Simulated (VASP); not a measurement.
# ScGePd (P-62m) in VASP: notebook

Runs on ScGePd. Level: PBEsol. Tasks: single point, relaxation of shape and atoms at fixed volume.

Everything below comes from runs of VASP 6.6.1. Logs are shortened: lines on timing, memory, paths and dates and some standing lists are left out, and cuts for length are marked.

**1. The cell of the first run**

Symmetry: P-62m, No. 189, hexagonal system. Conventional cell: a = 6.384 Å, b = 6.384 Å, c = 3.747 Å, α = 90.00°, β = 90.00°, γ = 120.00°. Sc (site symmetry m2m) has 5 Ge at 2.67 to 2.70 Å and 6 Pd at 2.81 to 3.00 Å and 4 Sc at 3.30 Å within 3.5 Å. Ge (site symmetry -6) has 3 Pd at 2.44 Å and 6 Sc at 2.67 Å within 3.2 Å. Within 3.2 Å of Ge (site symmetry -62m) lie 6 Pd at 2.46 Å and 3 Sc at 2.70 Å. Pd (site symmetry m2m) has 4 Ge at 2.44 to 2.46 Å and 2 Pd at 2.75 Å and 6 Sc at 2.81 to 3.00 Å within 3.2 Å.

**2. Single point, PBEsol (14.69 Å³/atom)**

File INCAR:

```
PREC = Accurate
ENCUT = 520
EDIFF = 1E-6
ISMEAR = 0
SIGMA = 0.1
LREAL = F
LASPH = T
NELM = 60
ALGO = Fast
ISIF = 2
LWAVE = F
LCHARG = T
GGA = PS
LELF = T
LVHAR = T
NBANDS = 62
```

File KPOINTS:

```
regular mesh
0
Gamma
  6 6 10
```

File POSCAR:

```
ScGePd
1.0
    6.3835568233      0.0000000000      0.0000000000
   -3.1917784116      5.5283223755      0.0000000000
    0.0000000000      0.0000000000      3.7467721989
Sc Ge Pd
3 3 3
Direct
    0.0000000000      0.5772940454      0.0000000000
    0.4227059546      0.4227059546      0.0000000000
    0.5772940454      0.0000000000      0.0000000000
    0.3333333333      0.6666666667      0.5000000000
    0.6666666667      0.3333333333      0.5000000000
    0.0000000000      0.0000000000      0.0000000000
    0.0000000000      0.2490253130      0.5000000000
    0.7509746870      0.7509746870      0.5000000000
    0.2490253130      0.0000000000      0.5000000000
```

Potentials or basis: VASP PAW PBE potentials, release 64 (Sc_sv, Ge_d, Pd).

Started as:

```sh
$ cat potpaw_PBE.64/Sc_sv/POTCAR potpaw_PBE.64/Ge_d/POTCAR potpaw_PBE.64/Pd/POTCAR > POTCAR
$ mpirun -np 1 vasp_std > vasp.out
```

OUTCAR:

```text
PREC = Accurate
   ENCUT = 520
   EDIFF = 1E-6
   ISMEAR = 0
   LREAL = F
   LASPH = T
   NELM = 60
   ISIF = 2
   GGA = PS

 ion  position               nearest neighbor table
   1  0.000  0.577  0.000-   4 2.67   4 2.67   5 2.67   5 2.67   6 2.70   7 2.81   7 2.81   8 3.00
                             8 3.00   9 3.00   9 3.00   2 3.30   2 3.30   3 3.30   3 3.30
   2  0.423  0.423  0.000-   4 2.67   4 2.67   5 2.67   5 2.67   6 2.70   8 2.81   8 2.81   9 3.00
                             9 3.00   7 3.00   7 3.00   3 3.30   1 3.30   3 3.30   1 3.30
   3  0.577  0.000  0.000-   5 2.67   5 2.67   4 2.67   4 2.67   6 2.70   9 2.81   9 2.81   8 3.00
                             8 3.00   7 3.00   7 3.00   2 3.30   2 3.30   1 3.30   1 3.30
   4  0.333  0.667  0.500-   9 2.44   7 2.44   8 2.44   1 2.67   1 2.67   3 2.67   3 2.67   2 2.67
                             2 2.67
   5  0.667  0.333  0.500-   7 2.44   9 2.44   8 2.44   3 2.67   3 2.67   1 2.67   1 2.67   2 2.67
                             2 2.67
   6  0.000  0.000  0.000-   7 2.46   7 2.46   9 2.46   9 2.46   8 2.46   8 2.46   1 2.70   3 2.70
                             2 2.70
   7  0.000  0.249  0.500-   5 2.44   4 2.44   6 2.46   6 2.46   9 2.75   8 2.75   1 2.81   1 2.81
                             2 3.00   2 3.00   3 3.00   3 3.00
   8  0.751  0.751  0.500-   5 2.44   4 2.44   6 2.46   6 2.46   7 2.75   9 2.75   2 2.81   2 2.81
                             3 3.00   3 3.00   1 3.00   1 3.00
   9  0.249  0.000  0.500-   4 2.44   5 2.44   6 2.46   6 2.46   7 2.75   8 2.75   3 2.81   3 2.81
                             2 3.00   2 3.00   1 3.00   1 3.00

  LATTYP: Found a hexagonal cell.
 ALAT       =     6.3835568233
 C/A-ratio  =     0.5869411525

  Lattice vectors:

 A1 = (   6.3835568233,   0.0000000000,   0.0000000000)
 A2 = (  -3.1917784116,   5.5283223755,   0.0000000000)
 A3 = (   0.0000000000,   0.0000000000,   3.7467721989)

Analysis of symmetry for initial positions (statically):
=====================================================================
 Subroutine PRICEL returns:
 Original cell was already a primitive cell.

 Routine SETGRP: Setting up the symmetry group for a
 hexagonal supercell.

 Subroutine GETGRP returns: Found 12 space group operations
 (whereof 12 operations were pure point group operations)
 out of a pool of 24 trial point group operations.

The static configuration has the point symmetry D_3h.

Analysis of symmetry for dynamics (positions and initial velocities):
=====================================================================
 Subroutine PRICEL returns:
 Original cell was already a primitive cell.

 Routine SETGRP: Setting up the symmetry group for a
 hexagonal supercell.

 Subroutine GETGRP returns: Found 12 space group operations
 (whereof 12 operations were pure point group operations)
 out of a pool of 24 trial point group operations.

The dynamic configuration has the point symmetry D_3h.

 Subroutine INISYM returns: Found 12 space group operations
 (whereof 12 operations are pure point group operations),
 and found     1 'primitive' translations

----------------------------------------------------------------------------------------

                                     Primitive cell

  volume of cell :     132.2249

  direct lattice vectors                    reciprocal lattice vectors
     6.383556823  0.000000000  0.000000000     0.156652479  0.090443351  0.000000000
    -3.191778412  5.528322376  0.000000000     0.000000000  0.180886702  0.000000000
     0.000000000  0.000000000  3.746772199     0.000000000  0.000000000  0.266896397

  length of vectors
     6.383556823  6.383556823  3.746772199     0.180886702  0.180886702  0.266896397

  position of ions in fractional coordinates (direct lattice)
     1.000000000  0.577294045  0.000000000
     0.422705955  0.422705955  0.000000000
     0.577294045  0.000000000  0.000000000
     0.333333333  0.666666667  0.500000000
     0.666666667  0.333333333  0.500000000
     0.000000000  0.000000000  0.000000000
     1.000000000  0.249025313  0.500000000
     0.750974687  0.750974687  0.500000000
     0.249025313  0.000000000  0.500000000

  ion indices of the primitive-cell ions
   primitive index   ion index
                 1           1
                 2           2
                 3           3
                 4           4
                 5           5
                 6           6
                 7           7
                 8           8
                 9           9

----------------------------------------------------------------------------------------

 KPOINTS: regular mesh

Automatic generation of k-mesh.
 Grid dimensions read from file:
 generate k-points for:    6    6   10

 Generating k-lattice:

  Cartesian coordinates                     Fractional coordinates (reciprocal lattice)
     0.026108746  0.015073892  0.000000000     0.166666667  0.000000000  0.000000000
     0.000000000  0.030147784  0.000000000     0.000000000  0.166666667  0.000000000
     0.000000000  0.000000000  0.026689640     0.000000000  0.000000000  0.100000000

  Length of vectors
     0.030147784  0.030147784  0.026689640

  Shift w.r.t. Gamma in fractional coordinates (k-lattice)
     0.000000000  0.000000000  0.000000000

 Subroutine IBZKPT returns following result:
 ===========================================

 Found     42 irreducible k-points:

 Following reciprocal coordinates:
            Coordinates               Weight
  0.000000  0.000000  0.000000      1.000000
  0.166667  0.000000  0.000000      6.000000
  0.333333  0.000000  0.000000      6.000000
  0.500000  0.000000  0.000000      3.000000
  0.166667  0.166667  0.000000      6.000000
  0.333333  0.166667  0.000000     12.000000
[... 16 lines left out ...]
  0.166667  0.000000  0.300000     12.000000
  0.333333  0.000000  0.300000     12.000000
 [... further k-points ...]
   k-points           NKPTS =     42   k-points in BZ     NKDIM =     42   number of bands    NBANDS=     62
   number of dos      NEDOS =    301   number of ions     NIONS =      9
   total plane-waves  NPLWV =  64512
   dimension x,y,z NGX =    48 NGY =   48 NGZ =   28
   dimension x,y,z NGXF=    96 NGYF=   96 NGZF=   56
   ions per type =               3   3   3
   NGX,Y,Z   is equivalent  to a cutoff of  12.50, 12.50, 12.42 a.u.
   NGXF,Y,Z  is equivalent  to a cutoff of  25.00, 25.00, 24.85 a.u.
 SYSTEM =  unknown system
   PREC   = accura    normal or accurate (medium, high low for compatibility)
   ISTART =      0    job   : 0-new  1-cont  2-samecut
   ICHARG =      2    charge: 1-file 2-atom 10-const
   ISPIN  =      1    spin polarized calculation?
   LNONCOLLINEAR =      F non collinear calculations
   LSORBIT =      F    spin-orbit coupling
   LASPH  =      T    aspherical Exc in radial PAW
   ENCUT  =  520.0 eV  38.22 Ry    6.18 a.u.  11.87 11.87  6.97*2*pi/ulx,y,z
   NELM   =     60;   NELMIN=  2; NELMDL= -5     # of ELM steps
   EDIFF  = 0.1E-05   stopping-criterion for ELM
   LREAL  =      F    real-space projection
   EDIFFG = 0.1E-04   stopping-criterion for IOM
   NSW    =      0    number of steps for IOM
   IBRION =     -1    ionic relax: 0-MD 1-quasi-New 2-CG
   NFREE  =      0    steps in history (QN), initial steepest desc. (CG)
   ISIF   =      2    stress and relaxation
   ISYM   =      2    0-nonsym 1-usesym 2-fastsym
   POTIM  = 0.5000    time-step for ionic-motion
   TEBEG  =    0.0;   TEEND  =   0.0 temperature during run
   PSTRESS=    0.0 pullay stress
   NELECT =     105.0000    total number of electrons
   NUPDOWN=      -1.0000    fix difference up-down
   EMIN   =  10.00;   EMAX   =-10.00  energy-range for DOS
   EFERMI =   0.00;   METHOD = LEGACY
   ISMEAR =     0;   SIGMA  =   0.10  broadening in eV -4-tet -1-fermi 0-gaus
   EFERMI_NEDOS =   21; number of points for ismear=-14 and -15
   IALGO  =     68    algorithm
   IMIX   =      4    mixing-type and parameters
     AMIX     =   0.40;   BMIX     =  1.00
     AMIX_MAG =   1.60;   BMIX_MAG =  1.00
  volume/ion in A,a.u.               =      14.69        99.14
  Fermi-wavevector in a.u.,A,eV,Ry     =   1.516003  2.864831 31.269806  2.298266
  Thomas-Fermi vector in A             =   2.625451
   LORBIT       =      0    0 simple, 1 ext, 2 COOP (PROOUT), +10 PAW based schemes
   GGA     = PS    functional components
   LHFCALC =     F    Hartree Fock is set to
   AEXX    =    0.0000 exact exchange contribution
   IVDW    =     0    specifies the selected vdW correction
   LEPSILON=     F    determine dielectric tensor
   LRPA    =     F    only Hartree local field effects (RPA)
 non-spin polarized calculation
 RMM-DIIS sequential band-by-band and
 Gauss-broadening in eV      SIGMA  =   0.10
  energy-cutoff  :      520.00
  volume of cell :      132.22
 maximum number of plane-waves:      3590
 NGX is ok and might be reduce to    48
   NGX = 23   NGY = 23   NGZ = 13

 number of electron     104.9999997 magnetization

 Free energy of the ion-electron system (eV)
  ---------------------------------------------------
  ext. energy  EPLUGINS =         0.00000000
  ---------------------------------------------------
  free energy    TOTEN  =       -60.23754390 eV

  energy without entropy =      -60.21892648  energy(sigma->0) =      -60.22823519

 E-fermi :   9.1275     XC(G=0): -12.7887

 val. band max:        9.0849936819   @ k =   0.0000   0.0000   0.0000
 cond. band min:       9.1498297829   @ k =   0.1667   0.1667   0.1000
 fundamental gap:      0.0648361010
 Fermi energy:         9.1274685232

 k-point     1 :       0.0000    0.0000    0.0000
  band No.  band energies     occupation
      1     -39.6932      2.00000
      2     -39.6630      2.00000
      3     -39.6630      2.00000
      4     -18.6051      2.00000
      5     -18.5718      2.00000
      6     -18.5718      2.00000
[... 54 lines left out ...]
     61      12.0259      0.00000
     62      12.0910      0.00000

 k-point     2 :       0.1667    0.0000    0.0000
  band No.  band energies     occupation
      1     -39.6914      2.00000
      2     -39.6648      2.00000
      3     -39.6631      2.00000
      4     -18.6043      2.00000
      5     -18.5713      2.00000
      6     -18.5505      2.00000
[... 1419 lines left out ...]
     61      11.6408      0.00000
     62      12.7232      0.00000

 k-point    24 :       0.3333    0.0000    0.3000
  band No.  band energies     occupation
      1     -39.6836      2.00000
      2     -39.6667      2.00000
      3     -39.6606      2.00000
      4     -18.5875      2.00000
      5     -18.5649      2.00000
      6     -18.5551      2.00000
[... 54 lines left out ...]
     61      12.1257      0.00000
     62      13.2321      0.00000

 [... further k-points ...]
[... 5 lines left out ...]
  --------------------------------------------------------------------------------------
  -------------------------------------------------------------------------------------
  Total       19.4387589     19.4387589     19.5080852      0.0000000      0.0000000      0.0000000
  in kB      235.5405791    235.5405791    236.3806092      0.0000000      0.0000000      0.0000000
  external PRESSURE =     235.8205891 kB  Pullay stress =       0.0000000 kB

 VOLUME and BASIS-vectors are now :
 -----------------------------------------------------------------------------
  energy-cutoff  :      520.00
  volume of cell :      132.22
      direct lattice vectors                 reciprocal lattice vectors
     6.383556823  0.000000000  0.000000000     0.156652479  0.090443351  0.000000000
    -3.191778412  5.528322376  0.000000000     0.000000000  0.180886702  0.000000000
     0.000000000  0.000000000  3.746772199     0.000000000  0.000000000  0.266896397

 POSITION                                       TOTAL-FORCE (eV/Angst)
 -----------------------------------------------------------------------------------
     -1.84259      3.19147      0.00000        -0.001270      0.002200     -0.000000
      1.34918      2.33685      0.00000        -0.001270     -0.002200      0.000000
      3.68519      0.00000      0.00000         0.002541     -0.000000     -0.000000
     -0.00000      3.68555      1.87339         0.000000     -0.000000      0.000000
      3.19178      1.84277      1.87339         0.000000     -0.000000      0.000000
      0.00000      0.00000      0.00000        -0.000000     -0.000000      0.000000
     -0.79483      1.37669      1.87339         0.005813     -0.010068      0.000000
      2.39694      4.15163      1.87339         0.005813      0.010068     -0.000000
      1.58967      0.00000      1.87339        -0.011626      0.000000     -0.000000
 -----------------------------------------------------------------------------------
    total drift:                                0.000002      0.000003     -0.000002

  FREE ENERGIE OF THE ION-ELECTRON SYSTEM (eV)
  ---------------------------------------------------
  free  energy   TOTEN  =       -60.2375439016 eV

  energy  without entropy=      -60.2189264799  energy(sigma->0) =      -60.22823519
```

Run time: 9 min. Hardware: 1 thread of Intel Xeon Platinum 8488C (Sapphire Rapids), shared host; peak memory 0.43 GiB.

What came out:

```yaml
Free_energy: -60.2375 eV
Pressure: 23.6 GPa
Largest_force: 0.012 eV/Å
Band_gap_on_the_k_mesh: zero (an odd number of electrons rules out a gap without spin polarisation)
```

Forces in eV/Å, atoms in the order of the input:
```
Sc  -0.001  0.002  0.000
Sc  -0.001 -0.002  0.000
Sc   0.003  0.000  0.000
Ge   0.000  0.000  0.000
Ge   0.000  0.000  0.000
Ge   0.000  0.000  0.000
Pd   0.006 -0.010  0.000
Pd   0.006  0.010  0.000
Pd  -0.012  0.000  0.000
```

Stress tensor (GPa, compression positive):
```
23.55  0.00  0.00
 0.00 23.55  0.00
 0.00  0.00 23.64
```

Levels at points of the mesh, in eV from the Fermi level:
```tsv
k point	band 49	band 50	band 51	band 52	band 53	band 54	band 55	band 56
(0.00, 0.00, 0.00)	-1.40	-0.42	-0.27	-0.04	0.62	0.62	1.37	1.37
(0.50, 0.00, 0.00)	-0.95	-0.74	-0.13	0.20	0.38	0.47	0.56	0.62
(0.00, 0.00, 0.50)	-1.78	-1.78	-1.41	-1.25	-1.09	-1.09	1.89	1.89
(0.50, 0.00, 0.50)	-2.64	-1.75	-1.39	-1.37	-1.28	0.05	1.67	2.03
```

Caveat: the cell stands under pressure; the PAW data sets were made with another functional, which shifts forces and pressure a little.

[end of part 1 of 2]

The gap in the log of VASP goes by the Fermi energy; the results here count the filled bands.